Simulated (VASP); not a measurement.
# HfCuGe2 (P4/nmm) in VASP: single point with PBEsol

Aim: the single point of HfCuGe2 with PBEsol.

Everything below comes from runs of VASP 6.6.1. Logs are shortened: lines on timing, memory, paths and dates and some standing lists are left out, and cuts for length are marked.

### Step 1. The cell of the first run

It takes space group P4/nmm (No. 129, tetragonal). Conventional cell: a = 3.756 Å, b = 3.756 Å, c = 8.964 Å, α = 90.00°, β = 90.00°, γ = 90.00°. Within 3.6 Å of Hf (site symmetry 4mm) lie 8 Ge at 2.76 to 2.84 Å and 4 Cu at 3.01 Å. Cu (site symmetry -4m2) has 4 Ge at 2.46 Å and 4 Cu at 2.66 Å and 4 Hf at 3.01 Å within 3.2 Å. Within 3.5 Å of Ge (site symmetry -4m2) lie 8 Ge at 2.66 to 3.45 Å and 4 Hf at 2.84 Å. Within 3.2 Å of Ge (site symmetry 4mm) lie 4 Cu at 2.46 Å and 4 Hf at 2.76 Å.

### Step 2. Single point, PBEsol

INCAR

```
SYSTEM = HfCuGe2
PREC     = Accurate       ! precision mode
ENCUT    = 520            ! plane-wave cutoff, eV
EDIFF    = 1E-7           ! SCF threshold, eV
ISMEAR   = 0              ! smearing method
SIGMA    = 0.15           ! smearing width, eV
LREAL    = .FALSE.        ! projectors in reciprocal space
LASPH    = .TRUE.         ! aspherical terms in the spheres
NELM     = 100            ! most SCF steps
ALGO     = Normal         ! electronic algorithm
ISIF     = 2              ! what is computed and relaxed
LWAVE    = .FALSE.        ! write WAVECAR
LCHARG   = .TRUE.         ! write CHGCAR
GGA      = PS             ! functional
LELF     = .TRUE.         ! ELF
LVHAR    = .TRUE.       
NBANDS   = 59             ! bands
```

KPOINTS

```
Automatic mesh
0
G
  10 10 6
  0 0 0
```

POSCAR

```
HfCuGe2
1.0
    3.7559922795      0.0000000000      0.0000000000
    0.0000000000      3.7559922795      0.0000000000
    0.0000000000      0.0000000000      8.9639640118
Hf Cu Ge
2 2 4
Direct
    0.0000000000      0.5000000000      0.7617715251
    0.5000000000      0.0000000000      0.2382284749
    0.5000000000      0.5000000000      0.5000000000
    0.0000000000      0.0000000000      0.5000000000
    0.5000000000      0.5000000000      0.0000000000
    0.0000000000      0.0000000000      0.0000000000
    0.0000000000      0.5000000000      0.3227609453
    0.5000000000      0.0000000000      0.6772390547
```

Potentials or basis: VASP PAW PBE potentials, release 64 (Hf_pv, Cu, Ge_d).

The run is started by

```sh
$ cat potpaw_PBE.64/Hf_pv/POTCAR potpaw_PBE.64/Cu/POTCAR potpaw_PBE.64/Ge_d/POTCAR > POTCAR
$ mpirun -np 1 vasp_std > vasp.out
```

OUTCAR:

```text
SYSTEM = HfCuGe2
   PREC = Accurate
   ENCUT = 520
   EDIFF = 1E-7
   ISMEAR = 0
   LREAL = .FALSE.
   LASPH = .TRUE.
   NELM = 100
   ISIF = 2
   GGA = PS

 ion  position               nearest neighbor table
   1  0.000  0.500  0.762-   8 2.76   8 2.76   8 2.76   8 2.76   6 2.84   5 2.84   5 2.84   6 2.84
                             3 3.01   4 3.01   4 3.01   3 3.01
   2  0.500  0.000  0.238-   7 2.76   7 2.76   7 2.76   7 2.76   6 2.84   6 2.84   5 2.84   5 2.84
                             4 3.01   3 3.01   4 3.01   3 3.01
   3  0.500  0.500  0.500-   7 2.46   8 2.46   8 2.46   7 2.46   4 2.66   4 2.66   4 2.66   4 2.66
                             1 3.01   2 3.01   2 3.01   1 3.01
   4  0.000  0.000  0.500-   7 2.46   8 2.46   7 2.46   8 2.46   3 2.66   3 2.66   3 2.66   3 2.66
                             2 3.01   1 3.01   2 3.01   1 3.01
   5  0.500  0.500  0.000-   6 2.66   6 2.66   6 2.66   6 2.66   2 2.84   1 2.84   1 2.84   2 2.84

   6  0.000  0.000  0.000-   5 2.66   5 2.66   5 2.66   5 2.66   2 2.84   2 2.84   1 2.84   1 2.84

   7  0.000  0.500  0.323-   3 2.46   4 2.46   4 2.46   3 2.46   2 2.76   2 2.76   2 2.76   2 2.76

   8  0.500  0.000  0.677-   3 2.46   4 2.46   3 2.46   4 2.46   1 2.76   1 2.76   1 2.76   1 2.76

  LATTYP: Found a simple tetragonal cell.
 ALAT       =     3.7559922795
 C/A-ratio  =     2.3865767938

  Lattice vectors:

 A1 = (   3.7559922795,   0.0000000000,   0.0000000000)
 A2 = (   0.0000000000,   3.7559922795,   0.0000000000)
 A3 = (   0.0000000000,   0.0000000000,   8.9639640118)

Analysis of symmetry for initial positions (statically):
=====================================================================
 Subroutine PRICEL returns:
 Original cell was already a primitive cell.

 Routine SETGRP: Setting up the symmetry group for a
 simple tetragonal supercell.

 Subroutine GETGRP returns: Found 16 space group operations
 (whereof  8 operations were pure point group operations)
 out of a pool of 16 trial point group operations.

The static configuration has the point symmetry D_2d.
 The point group associated with its full space group is D_4h.

Analysis of symmetry for dynamics (positions and initial velocities):
=====================================================================
 Subroutine PRICEL returns:
 Original cell was already a primitive cell.

 Routine SETGRP: Setting up the symmetry group for a
 simple tetragonal supercell.

 Subroutine GETGRP returns: Found 16 space group operations
 (whereof  8 operations were pure point group operations)
 out of a pool of 16 trial point group operations.

The dynamic configuration has the point symmetry D_2d.
 The point group associated with its full space group is D_4h.

 Subroutine INISYM returns: Found 16 space group operations
 (whereof  8 operations are pure point group operations),
 and found     1 'primitive' translations

----------------------------------------------------------------------------------------

                                     Primitive cell

  volume of cell :     126.4589

  direct lattice vectors                    reciprocal lattice vectors
     3.755992280  0.000000000  0.000000000     0.266241229  0.000000000  0.000000000
     0.000000000  3.755992280  0.000000000     0.000000000  0.266241229  0.000000000
     0.000000000  0.000000000  8.963964012     0.000000000  0.000000000  0.111557788

  length of vectors
     3.755992280  3.755992280  8.963964012     0.266241229  0.266241229  0.111557788

  position of ions in fractional coordinates (direct lattice)
     0.000000000  0.500000000  0.761771525
     0.500000000  0.000000000  0.238228475
     0.500000000  0.500000000  0.500000000
     0.000000000  0.000000000  0.500000000
     0.500000000  0.500000000  0.000000000
     0.000000000  0.000000000  0.000000000
     0.000000000  0.500000000  0.322760945
     0.500000000  0.000000000  0.677239055

  ion indices of the primitive-cell ions
   primitive index   ion index
                 1           1
                 2           2
                 3           3
                 4           4
                 5           5
                 6           6
                 7           7
                 8           8

----------------------------------------------------------------------------------------

 KPOINTS: Automatic mesh

Automatic generation of k-mesh.
 Grid dimensions read from file:
 generate k-points for:   10   10    6

 Generating k-lattice:

  Cartesian coordinates                     Fractional coordinates (reciprocal lattice)
     0.026624123  0.000000000  0.000000000     0.100000000  0.000000000  0.000000000
     0.000000000  0.026624123  0.000000000     0.000000000  0.100000000  0.000000000
     0.000000000  0.000000000  0.018592965     0.000000000  0.000000000  0.166666667

  Length of vectors
     0.026624123  0.026624123  0.018592965

  Shift w.r.t. Gamma in fractional coordinates (k-lattice)
     0.000000000  0.000000000  0.000000000

 Subroutine IBZKPT returns following result:
 ===========================================

 Found     84 irreducible k-points:

 Following reciprocal coordinates:
            Coordinates               Weight
  0.000000  0.000000  0.000000      1.000000
  0.100000  0.000000  0.000000      4.000000
  0.200000  0.000000  0.000000      4.000000
  0.300000  0.000000  0.000000      4.000000
  0.400000  0.000000  0.000000      4.000000
  0.500000  0.000000  0.000000      2.000000
[... 16 lines left out ...]
  0.100000  0.000000  0.166667      8.000000
  0.200000  0.000000  0.166667      8.000000
 [... further k-points ...]
   k-points           NKPTS =     84   k-points in BZ     NKDIM =     84   number of bands    NBANDS=     59
   number of dos      NEDOS =    301   number of ions     NIONS =      8
   total plane-waves  NPLWV =  54880
   dimension x,y,z NGX =    28 NGY =   28 NGZ =   70
   dimension x,y,z NGXF=    56 NGYF=   56 NGZF=  140
   ions per type =               2   2   4
   NGX,Y,Z   is equivalent  to a cutoff of  12.39, 12.39, 12.98 a.u.
   NGXF,Y,Z  is equivalent  to a cutoff of  24.79, 24.79, 25.96 a.u.
 SYSTEM =  HfCuGe2
   PREC   = accura    normal or accurate (medium, high low for compatibility)
   ISTART =      0    job   : 0-new  1-cont  2-samecut
   ICHARG =      2    charge: 1-file 2-atom 10-const
   ISPIN  =      1    spin polarized calculation?
   LNONCOLLINEAR =      F non collinear calculations
   LSORBIT =      F    spin-orbit coupling
   LASPH  =      T    aspherical Exc in radial PAW
   ENCUT  =  520.0 eV  38.22 Ry    6.18 a.u.   6.98  6.98 16.67*2*pi/ulx,y,z
   NELM   =    100;   NELMIN=  2; NELMDL= -5     # of ELM steps
   EDIFF  = 0.1E-06   stopping-criterion for ELM
   LREAL  =      F    real-space projection
   EDIFFG = 0.1E-05   stopping-criterion for IOM
   NSW    =      0    number of steps for IOM
   IBRION =     -1    ionic relax: 0-MD 1-quasi-New 2-CG
   NFREE  =      0    steps in history (QN), initial steepest desc. (CG)
   ISIF   =      2    stress and relaxation
   ISYM   =      2    0-nonsym 1-usesym 2-fastsym
   POTIM  = 0.5000    time-step for ionic-motion
   TEBEG  =    0.0;   TEEND  =   0.0 temperature during run
   PSTRESS=    0.0 pullay stress
   NELECT =      98.0000    total number of electrons
   NUPDOWN=      -1.0000    fix difference up-down
   EMIN   =  10.00;   EMAX   =-10.00  energy-range for DOS
   EFERMI =   0.00;   METHOD = LEGACY
   ISMEAR =     0;   SIGMA  =   0.15  broadening in eV -4-tet -1-fermi 0-gaus
   EFERMI_NEDOS =   21; number of points for ismear=-14 and -15
   IALGO  =     38    algorithm
   IMIX   =      4    mixing-type and parameters
     AMIX     =   0.40;   BMIX     =  1.00
     AMIX_MAG =   1.60;   BMIX_MAG =  1.00
  volume/ion in A,a.u.               =      15.81       106.67
  Fermi-wavevector in a.u.,A,eV,Ry     =   1.503720  2.841619 30.765145  2.261174
  Thomas-Fermi vector in A             =   2.614794
   LORBIT       =      0    0 simple, 1 ext, 2 COOP (PROOUT), +10 PAW based schemes
   GGA     = PS    functional components
   LHFCALC =     F    Hartree Fock is set to
   AEXX    =    0.0000 exact exchange contribution
   IVDW    =     0    specifies the selected vdW correction
   LEPSILON=     F    determine dielectric tensor
   LRPA    =     F    only Hartree local field effects (RPA)
 non-spin polarized calculation
 Gauss-broadening in eV      SIGMA  =   0.15
  energy-cutoff  :      520.00
  volume of cell :      126.46
 maximum number of plane-waves:      3432
 NGX is ok and might be reduce to    28
   NGX = 13   NGY = 13   NGZ = 33

 number of electron      97.9999928 magnetization

 Free energy of the ion-electron system (eV)
  ---------------------------------------------------
  ext. energy  EPLUGINS =         0.00000000
  ---------------------------------------------------
  free energy    TOTEN  =       -53.21041218 eV

  energy without entropy =      -53.17466676  energy(sigma->0) =      -53.19253947

 E-fermi :   7.1797     XC(G=0): -12.3022

 val. band max:        7.1589553654   @ k =   0.4000   0.2000   0.1667
 cond. band min:       7.1799251580   @ k =   0.3000   0.0000   0.5000
 fundamental gap:      0.0209697926
 Fermi energy:         7.1796536855

 k-point     1 :       0.0000    0.0000    0.0000
  band No.  band energies     occupation
      1     -23.3669      2.00000
      2     -23.3576      2.00000
      3     -23.3242      2.00000
      4     -23.3242      2.00000
      5     -23.3237      2.00000
      6     -23.3237      2.00000
[... 51 lines left out ...]
     58      12.0909      0.00000
     59      12.1403      0.00000

 k-point     2 :       0.1000    0.0000    0.0000
  band No.  band energies     occupation
      1     -23.3656      2.00000
      2     -23.3569      2.00000
      3     -23.3334      2.00000
      4     -23.3328      2.00000
      5     -23.3239      2.00000
      6     -23.3234      2.00000
[... 51 lines left out ...]
     58      11.5979      0.00000
     59      12.1960      0.00000

 k-point     3 :       0.2000    0.0000    0.0000
  band No.  band energies     occupation
      1     -23.3624      2.00000
      2     -23.3584      2.00000
      3     -23.3571      2.00000
      4     -23.3531      2.00000
      5     -23.3230      2.00000
      6     -23.3226      2.00000
[... 1238 lines left out ...]
      5     -23.3239      2.00000
      6     -23.3234      2.00000
[... 51 lines left out ...]
     58      11.7285      0.00000
     59      12.0387      0.00000

 k-point    24 :       0.2000    0.0000    0.1667
  band No.  band energies     occupation
      1     -23.3621      2.00000
      2     -23.3585      2.00000
      3     -23.3571      2.00000
      4     -23.3532      2.00000
      5     -23.3230      2.00000
      6     -23.3226      2.00000
[... 51 lines left out ...]
     58      11.4269      0.00000
     59      12.2319      0.00000

 [... further k-points ...]

------------------------ aborting loop because EDIFF is reached ----------------------------------------

  FORCE on cell =-STRESS in cart. coord.  units (eV):
  Direction    XX          YY          ZZ          XY          YZ          ZX
  --------------------------------------------------------------------------------------
  -------------------------------------------------------------------------------------
  Total       -0.0103288     -0.0103288     -0.0421396      0.0000000      0.0000000     -0.0000000
  in kB       -0.1308607     -0.1308607     -0.5338895      0.0000000      0.0000000     -0.0000000
  external PRESSURE =      -0.2652036 kB  Pullay stress =       0.0000000 kB

 VOLUME and BASIS-vectors are now :
 -----------------------------------------------------------------------------
  energy-cutoff  :      520.00
  volume of cell :      126.46
      direct lattice vectors                 reciprocal lattice vectors
     3.755992280  0.000000000  0.000000000     0.266241229  0.000000000  0.000000000
     0.000000000  3.755992280  0.000000000     0.000000000  0.266241229  0.000000000
     0.000000000  0.000000000  8.963964012     0.000000000  0.000000000  0.111557788

 POSITION                                       TOTAL-FORCE (eV/Angst)
 -----------------------------------------------------------------------------------
      0.00000      1.87800      6.82849         0.000000      0.000000      0.005102
      1.87800      0.00000      2.13547        -0.000000      0.000000     -0.005102
      1.87800      1.87800      4.48198        -0.000000     -0.000000      0.000000
      0.00000      0.00000      4.48198         0.000000      0.000000      0.000000
      1.87800      1.87800      0.00000         0.000000     -0.000000      0.000000
      0.00000      0.00000      0.00000        -0.000000      0.000000      0.000000
      0.00000      1.87800      2.89322         0.000000      0.000000     -0.042804
      1.87800      0.00000      6.07075        -0.000000      0.000000      0.042804
 -----------------------------------------------------------------------------------
    total drift:                                0.000000      0.000000      0.000000

  FREE ENERGIE OF THE ION-ELECTRON SYSTEM (eV)
  ---------------------------------------------------
  free  energy   TOTEN  =       -53.2104121766 eV

  energy  without entropy=      -53.1746667626  energy(sigma->0) =      -53.19253947
```

It took 7 min on 1 thread of Intel Xeon 6975P-C (Granite Rapids), shared host; peak memory 0.59 GiB.

What came out:

```
Free energy            : -53.2104 eV
Pressure               : 0.0 GPa
Largest force          : 0.043 eV/Å
Band gap on the k mesh : zero (band 49 reaches 8.16 eV, above the bottom of band 50 at 5.62 eV)
```

Forces on the atoms (eV/Å):
```
Hf   0.000  0.000  0.005
Hf   0.000  0.000 -0.005
Cu   0.000  0.000  0.000
Cu   0.000  0.000  0.000
Ge   0.000  0.000  0.000
Ge   0.000  0.000  0.000
Ge   0.000  0.000 -0.043
Ge   0.000  0.000  0.043
```

Caveat: the PAW data sets were made with another functional, which shifts forces and pressure a little; spin-orbit coupling is left out, which moves the levels of the heavy elements.
